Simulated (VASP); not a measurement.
# RbMnF3 (Pm-3m) in VASP: single point with PBEsol+U

Aim: the single point of RbMnF3 with PBEsol+U.

All numbers are computed with VASP 6.6.1; they aren't measurements. Logs are shortened: lines on timing, memory, paths and dates and some standing lists are left out, and cuts for length are marked.

### 1 The structure

Symmetry: Pm-3m, No. 221, cubic system. The conventional cell has a = 4.232 Å, b = 4.232 Å, c = 4.232 Å, α = 90.00°, β = 90.00°, γ = 90.00°. Around Rb (site symmetry m-3m) lie 12 F at 2.99 Å. Mn (site symmetry m-3m) has 6 F at 2.12 Å as nearest neighbours. F (site symmetry 4/mmm) has 2 Mn at 2.12 Å as nearest neighbours.

The cell is a database's computed one.

### 2 Single point, PBEsol+U, collinear spin, typed start

The input, INCAR:

```
SYSTEM = RbMnF3
PREC = Accurate
ENCUT = 520
EDIFF = 1E-7
ISMEAR = 0
SIGMA = 0.1
LREAL = .False.
LASPH = .True.
NELM = 150
ALGO = Normal
ISIF = 2
LWAVE = .False.
LCHARG = .False.
ISPIN = 2
MAGMOM = 0 4 0 0 0
LORBIT = 11
LMAXMIX = 4
LDAU = .True.
LDAUTYPE = 2
LDAUL = -1 2 -1
LDAUU = 0 3.9 0
LDAUJ = 0 0 0
LDAUPRINT = 1
GGA = PS
NBANDS = 34
```

The input, KPOINTS:

```
regular mesh
0
Gamma
  4 4 4
  0 0 0
```

The input, POSCAR:

```
RbMnF3
1.0
    4.2324721400      0.0000000000      0.0000000000
    0.0000000000      4.2324721400      0.0000000000
    0.0000000000      0.0000000000      4.2324721400
Rb Mn F
1 1 3
Direct
    0.0000000000      0.0000000000      0.0000000000
    0.5000000000      0.5000000000      0.5000000000
    0.5000000000      0.0000000000      0.5000000000
    0.5000000000      0.5000000000      0.0000000000
    0.0000000000      0.5000000000      0.5000000000
```

Potentials or basis: VASP PAW PBE potentials, release 64 (Rb_sv, Mn_pv, F).

Command:

```bash
cat potpaw_PBE.64/Rb_sv/POTCAR potpaw_PBE.64/Mn_pv/POTCAR potpaw_PBE.64/F/POTCAR > POTCAR
mpirun -np 1 vasp_std > vasp.out
```

OUTCAR:

```text
SYSTEM = RbMnF3
   PREC = Accurate
   ENCUT = 520
   EDIFF = 1E-7
   ISMEAR = 0
   LREAL = .False.
   LASPH = .True.
   NELM = 150
   ISIF = 2
   ISPIN = 2
   LORBIT = 11
   GGA = PS

 ion  position               nearest neighbor table
   1  0.000  0.000  0.000-   3 2.99   4 2.99   5 2.99   3 2.99   5 2.99   4 2.99   5 2.99   5 2.99
                             3 2.99   4 2.99   3 2.99   4 2.99   2 3.67   2 3.67   2 3.67   2 3.67
   2  0.500  0.500  0.500-   3 2.12   4 2.12   5 2.12   4 2.12   3 2.12   5 2.12   1 3.67   1 3.67
                             1 3.67   1 3.67   1 3.67   1 3.67   1 3.67   1 3.67
   3  0.500  0.000  0.500-   2 2.12   2 2.12   1 2.99   1 2.99   1 2.99   1 2.99
   4  0.500  0.500  0.000-   2 2.12   2 2.12   1 2.99   1 2.99   1 2.99   1 2.99
   5  0.000  0.500  0.500-   2 2.12   2 2.12   1 2.99   1 2.99   1 2.99   1 2.99

  LATTYP: Found a simple cubic cell.
 ALAT       =     4.2324721400

  Lattice vectors:

 A1 = (   4.2324721400,   0.0000000000,   0.0000000000)
 A2 = (   0.0000000000,   4.2324721400,   0.0000000000)
 A3 = (   0.0000000000,   0.0000000000,   4.2324721400)

Analysis of symmetry for initial positions (statically):
=====================================================================
 Subroutine PRICEL returns:
 Original cell was already a primitive cell.

 Routine SETGRP: Setting up the symmetry group for a
 simple cubic supercell.

 Subroutine GETGRP returns: Found 48 space group operations
 (whereof 48 operations were pure point group operations)
 out of a pool of 48 trial point group operations.

The static configuration has the point symmetry O_h .

Analysis of symmetry for dynamics (positions and initial velocities):
=====================================================================
 Subroutine PRICEL returns:
 Original cell was already a primitive cell.

 Routine SETGRP: Setting up the symmetry group for a
 simple cubic supercell.

 Subroutine GETGRP returns: Found 48 space group operations
 (whereof 48 operations were pure point group operations)
 out of a pool of 48 trial point group operations.

The dynamic configuration has the point symmetry O_h .

Analysis of structural, dynamic, and magnetic symmetry:
=====================================================================
 Subroutine PRICEL returns:
 Original cell was already a primitive cell.

 Routine SETGRP: Setting up the symmetry group for a
 simple cubic supercell.

 Subroutine GETGRP returns: Found 48 space group operations
 (whereof 48 operations were pure point group operations)
 out of a pool of 48 trial point group operations.

The overall configuration has the point symmetry O_h .

 Subroutine INISYM returns: Found 48 space group operations
 (whereof 48 operations are pure point group operations),
 and found     1 'primitive' translations

----------------------------------------------------------------------------------------

                                     Primitive cell

  volume of cell :      75.8197

  direct lattice vectors                    reciprocal lattice vectors
     4.232472140  0.000000000  0.000000000     0.236268537  0.000000000  0.000000000
     0.000000000  4.232472140  0.000000000     0.000000000  0.236268537  0.000000000
     0.000000000  0.000000000  4.232472140     0.000000000  0.000000000  0.236268537

  length of vectors
     4.232472140  4.232472140  4.232472140     0.236268537  0.236268537  0.236268537

  position of ions in fractional coordinates (direct lattice)
     0.000000000  0.000000000  0.000000000
     0.500000000  0.500000000  0.500000000
     0.500000000  0.000000000  0.500000000
[... 86 lines left out ...]
     AMIX     =   0.40;   BMIX     =  1.00
     AMIX_MAG =   1.60;   BMIX_MAG =  1.00
  volume/ion in A,a.u.               =      15.16       102.33
  Fermi-wavevector in a.u.,A,eV,Ry     =   1.355096  2.560761 24.984193  1.836286
  Thomas-Fermi vector in A             =   2.482213
   LORBIT       =     11    0 simple, 1 ext, 2 COOP (PROOUT), +10 PAW based schemes
 LDA+U is selected, type is set to LDAUTYPE =  2
   angular momentum for each species LDAUL =    -1    2   -1
   U (eV)           for each species LDAUU =   0.0  3.9  0.0
   J (eV)           for each species LDAUJ =   0.0  0.0  0.0
   GGA     = PS    functional components
   LHFCALC =     F    Hartree Fock is set to
   AEXX    =    0.0000 exact exchange contribution
   IVDW    =     0    specifies the selected vdW correction
   LEPSILON=     F    determine dielectric tensor
   LRPA    =     F    only Hartree local field effects (RPA)
 spin polarized calculation
 Gauss-broadening in eV      SIGMA  =   0.10
  energy-cutoff  :      520.00
  volume of cell :       75.82
 maximum number of plane-waves:      2064
 NGX is ok and might be reduce to    32
   NGX = 15   NGY = 15   NGZ = 15

atom =   2  type =  2  l = 2

 onsite density matrix

spin component  1

  0.9457  0.0000 -0.0000 -0.0000  0.0000
  0.0000  0.9457 -0.0000 -0.0000 -0.0000
 -0.0000 -0.0000  0.9839 -0.0000  0.0000
 -0.0000 -0.0000 -0.0000  0.9457 -0.0000
  0.0000 -0.0000  0.0000 -0.0000  0.9839

spin component  2

  0.0159 -0.0000  0.0000  0.0000 -0.0000
 -0.0000  0.0159 -0.0000  0.0000 -0.0000
  0.0000 -0.0000  0.0615  0.0000  0.0000
  0.0000  0.0000  0.0000  0.0159  0.0000
 -0.0000 -0.0000  0.0000  0.0000  0.0615

 occupancies and eigenvectors

  o =  0.0159  v =  0.0000  0.0000  0.0000  0.0000  0.0000  1.0000  0.0000  0.0000  0.0000  0.0000      0.0000  0.0000  0.0000  0.0000  0.0000  0.0000  0.0000  0.0000  0.0000  0.0000
  o =  0.0159  v =  0.0000  0.0000  0.0000  0.0000  0.0000  0.0000 -1.0000 -0.0000 -0.0004 -0.0000      0.0000  0.0000  0.0000  0.0000  0.0000  0.0000  0.0000  0.0000  0.0000  0.0000
  o =  0.0159  v =  0.0000  0.0000  0.0000  0.0000  0.0000  0.0000  0.0004  0.0000 -1.0000 -0.0000      0.0000  0.0000  0.0000  0.0000  0.0000  0.0000  0.0000  0.0000  0.0000  0.0000
  o =  0.0615  v =  0.0000  0.0000  0.0000  0.0000  0.0000  0.0000 -0.0000  1.0000  0.0000 -0.0061      0.0000  0.0000  0.0000  0.0000  0.0000  0.0000  0.0000  0.0000  0.0000  0.0000
  o =  0.0615  v =  0.0000  0.0000  0.0000  0.0000  0.0000  0.0000 -0.0000 -0.0061  0.0000 -1.0000      0.0000  0.0000  0.0000  0.0000  0.0000  0.0000  0.0000  0.0000  0.0000  0.0000
  o =  0.9457  v =  0.0000  0.1710 -0.0000 -0.9853  0.0000  0.0000  0.0000  0.0000  0.0000  0.0000      0.0000  0.0000  0.0000  0.0000  0.0000  0.0000  0.0000  0.0000  0.0000  0.0000
  o =  0.9457  v =  1.0000  0.0000  0.0000  0.0000  0.0000  0.0000  0.0000  0.0000  0.0000  0.0000      0.0000  0.0000  0.0000  0.0000  0.0000  0.0000  0.0000  0.0000  0.0000  0.0000
  o =  0.9457  v =  0.0000  0.9853 -0.0000  0.1710 -0.0000  0.0000  0.0000  0.0000  0.0000  0.0000      0.0000  0.0000  0.0000  0.0000  0.0000  0.0000  0.0000  0.0000  0.0000  0.0000
  o =  0.9839  v =  0.0000  0.0000  1.0000 -0.0000 -0.0000  0.0000  0.0000  0.0000  0.0000  0.0000      0.0000  0.0000  0.0000  0.0000  0.0000  0.0000  0.0000  0.0000  0.0000  0.0000
  o =  0.9839  v =  0.0000  0.0000  0.0000  0.0000  1.0000  0.0000  0.0000  0.0000  0.0000  0.0000      0.0000  0.0000  0.0000  0.0000  0.0000  0.0000  0.0000  0.0000  0.0000  0.0000

 number of electron      42.9999971 magnetization       5.0000086

 Free energy of the ion-electron system (eV)
  ---------------------------------------------------
  ext. energy  EPLUGINS =         0.00000000
  ---------------------------------------------------
  free energy    TOTEN  =       -28.38341071 eV

  energy without entropy =      -28.38341071  energy(sigma->0) =      -28.38341071

 E-fermi :   2.2936     XC(G=0):  -9.8263

 val. band max:        1.7042851885   @ k =   0.5000   0.5000   0.5000
 cond. band min:       4.3691161712   @ k =   0.0000   0.0000   0.0000
 fundamental gap:      2.6648309827
 Fermi energy:         2.2935876769

 spin component 1

 k-point     1 :       0.0000    0.0000    0.0000
  band No.  band energies     occupation
      1     -47.1795      1.00000
      2     -47.1795      1.00000
      3     -47.1795      1.00000
      4     -23.8171      1.00000
      5     -21.1608      1.00000
      6     -20.8358      1.00000
[... 349 lines left out ...]
     32      13.0226      0.00000
     33      13.0226      0.00000
 Fermi energy:         2.2935876769

 spin component 2

 k-point     1 :       0.0000    0.0000    0.0000
  band No.  band energies     occupation
      1     -42.1999      1.00000
      2     -42.1999      1.00000
      3     -42.1999      1.00000
      4     -23.8143      1.00000
      5     -21.0468      1.00000
      6     -20.6865      1.00000
[... 349 lines left out ...]
     32      13.3052      0.00000
     33      13.3052      0.00000
 [bands above 33 left out]

------------------------ aborting loop because EDIFF is reached ----------------------------------------

  FORCE on cell =-STRESS in cart. coord.  units (eV):
  Direction    XX          YY          ZZ          XY          YZ          ZX
  --------------------------------------------------------------------------------------
  -------------------------------------------------------------------------------------
  Total        0.0896743      0.0896743      0.0896743      0.0000000     -0.0000000      0.0000000
  in kB        1.8949433      1.8949433      1.8949433      0.0000000     -0.0000000      0.0000000
  external PRESSURE =       1.8949433 kB  Pullay stress =       0.0000000 kB

 VOLUME and BASIS-vectors are now :
 -----------------------------------------------------------------------------
  energy-cutoff  :      520.00
  volume of cell :       75.82
      direct lattice vectors                 reciprocal lattice vectors
     4.232472140  0.000000000  0.000000000     0.236268537  0.000000000  0.000000000
     0.000000000  4.232472140  0.000000000     0.000000000  0.236268537  0.000000000
     0.000000000  0.000000000  4.232472140     0.000000000  0.000000000  0.236268537

 POSITION                                       TOTAL-FORCE (eV/Angst)
 -----------------------------------------------------------------------------------
      0.00000      0.00000      0.00000         0.000000      0.000000      0.000000
      2.11624      2.11624      2.11624         0.000000      0.000000      0.000000
      2.11624      0.00000      2.11624         0.000000      0.000000      0.000000
      2.11624      2.11624      0.00000         0.000000      0.000000      0.000000
      0.00000      2.11624      2.11624         0.000000      0.000000      0.000000
 -----------------------------------------------------------------------------------
    total drift:                                0.000000     -0.000000     -0.000000

  FREE ENERGIE OF THE ION-ELECTRON SYSTEM (eV)
  ---------------------------------------------------
  free  energy   TOTEN  =       -28.3834107141 eV

  energy  without entropy=      -28.3834107141  energy(sigma->0) =      -28.38341071

 total charge

# of ion       s       p       d       tot
------------------------------------------
    1        1.935   5.358   0.023   7.316
    2        0.173   6.159   4.956  11.289
    3        1.730   4.354   0.000   6.084
    4        1.730   4.354   0.000   6.084
    5        1.730   4.354   0.000   6.084
--------------------------------------------------
tot          7.299  24.580   4.979  36.857

 magnetization (x)

# of ion       s       p       d       tot
------------------------------------------
    1       -0.000   0.000  -0.000   0.000
    2        0.025   0.025   4.624   4.674
    3        0.005   0.036   0.000   0.041
    4        0.005   0.036   0.000   0.041
    5        0.005   0.036   0.000   0.041
--------------------------------------------------
tot          0.039   0.133   4.624   4.796
```

Run time: 30 s. Hardware: 1 thread of Intel Xeon Platinum 8488C (Sapphire Rapids), shared host; peak memory 0.21 GiB.

Results:

```yaml
Free_energy: -28.3834 eV
Pressure: 0.2 GPa
Band_gap_on_the_k_mesh: 2.66 eV, indirect (least direct gap 4.94 eV)
Net_moment: 5.00 μB per cell
Site_moments: Rb +0.00; Mn +4.67; F +0.04 μB
Valence_electrons_inside_the_program's_atomic_spheres: Rb 7.32; Mn 11.29; F 6.08
```

Eigenvalues of the final occupation matrices:
```
    site  spin  trace               eigenvalues
site 2 d     1   4.80  0.95 0.95 0.95 0.98 0.98
site 2 d     2   0.17  0.02 0.02 0.02 0.06 0.06
```

Caveat: the PAW data sets were made with another functional, which shifts forces and pressure a little; a cell with one magnetic atom can't hold antiferromagnetic order, which such compounds often take. A k mesh can miss the band edges.
